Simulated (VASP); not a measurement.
# AlPt, energy along a vibration (SMASS = -2): which settings are enough?

AlPt, Pm-3m (no. 221), atoms displaced along the mode, 2 atoms in the cell. R2SCAN, energy along a line of displacements; PAW potentials Pt, Al (PBE set). VASP 6.6.1.

Wanted: harmonic frequency within 1 %.

Space group without the displacement: Pm-3m (no. 221); Mode: optical mode at Gamma along [111]; Step along the mode (Å): 0.02.

POSCAR:
```
AlPt
1.0
    3.0915460000      0.0000000000      0.0000000000
    0.0000000000      3.0915460000      0.0000000000
    0.0000000000      0.0000000000      3.0915460000
Pt Al
1 1
Direct
    0.4981847385      0.4981847385      0.4981847385
    0.0131248434      0.0131248434      0.0131248434

    0.0014029911   0.0014029911   0.0014029911
   -0.0101440143  -0.0101440143  -0.0101440143
```

The series start from k mesh: 6 × 6 × 6; Cutoff (eV): 320; Precision and projection: Accurate, reciprocal space; Smearing width (eV): 0.15. Each series keeps the choices made before it, and each single choice may use up half of a tolerance.

## k mesh

| k mesh | Harmonic frequency (THz) | Time (s) |
|---|---|---|
| 3 × 3 × 3 | 6.457 | 50 |
| 4 × 4 × 4 | 6.166 | 68 |
| 5 × 5 × 5 | 6.237 | 92 |
| 6 × 6 × 6 | 6.262 | 157 |
| 8 × 8 × 8 | 6.269 | 262 |
| 10 × 10 × 10 | 6.29 | 478 |
| 12 × 12 × 12 (reference) | 6.258 | 846 |

Chosen: 12 × 12 × 12; the next looser run is off by more than half of the tolerance, so convergence isn't shown beyond this value.

## Cutoff (eV)

| Cutoff (eV) | Harmonic frequency (THz) | Time (s) |
|---|---|---|
| 170 | 5.581 | 238 |
| 210 | 6.024 | 291 |
| 240 | 6.163 | 349 |
| 280 | 6.251 | 799 |
| 320 | 6.258 | 846 |
| 360 (reference) | 6.194 | 1137 |

Chosen: 360; the next looser run is off by more than half of the tolerance, so convergence isn't shown beyond this value.

The chosen settings are those of the reference run.

## The input

INCAR:
```
METAGGA = R2SCAN
LMIXTAU = T
PREC = Accurate
ENCUT = 360
EDIFF = 1E-7
ALGO = Normal
LREAL = F
LASPH = T
ISMEAR = 1
SIGMA = 0.15
ISYM = 0
LWAVE = F
LCHARG = F
IBRION = 0
SMASS = -2
POTIM = 1
NSW = 9
NELMIN = 4
IWAVPR = 11
KPAR = 2
```

KPOINTS:
```
Automatic mesh
0
Gamma
  12 12 12
  0 0 0
```

Commands:
```
cat potpaw_PBE.64/Pt/POTCAR potpaw_PBE.64/Al/POTCAR > POTCAR
mpirun -np 2 vasp_std > vasp.out
```

The chosen input took VASP 6.6.1 1137 s on 2 cores (Intel Xeon Platinum 8259CL @ 2.50GHz (Skylake/Cascade Lake)), a shared host.

## An input that fails: POTIM multiplies the typed steps tenfold

It runs to its end, but against the unchanged starting input it is off by 3395 % in the harmonic frequency.

Changes against the starting input:
```
- POTIM = 1
+ POTIM = 10
```
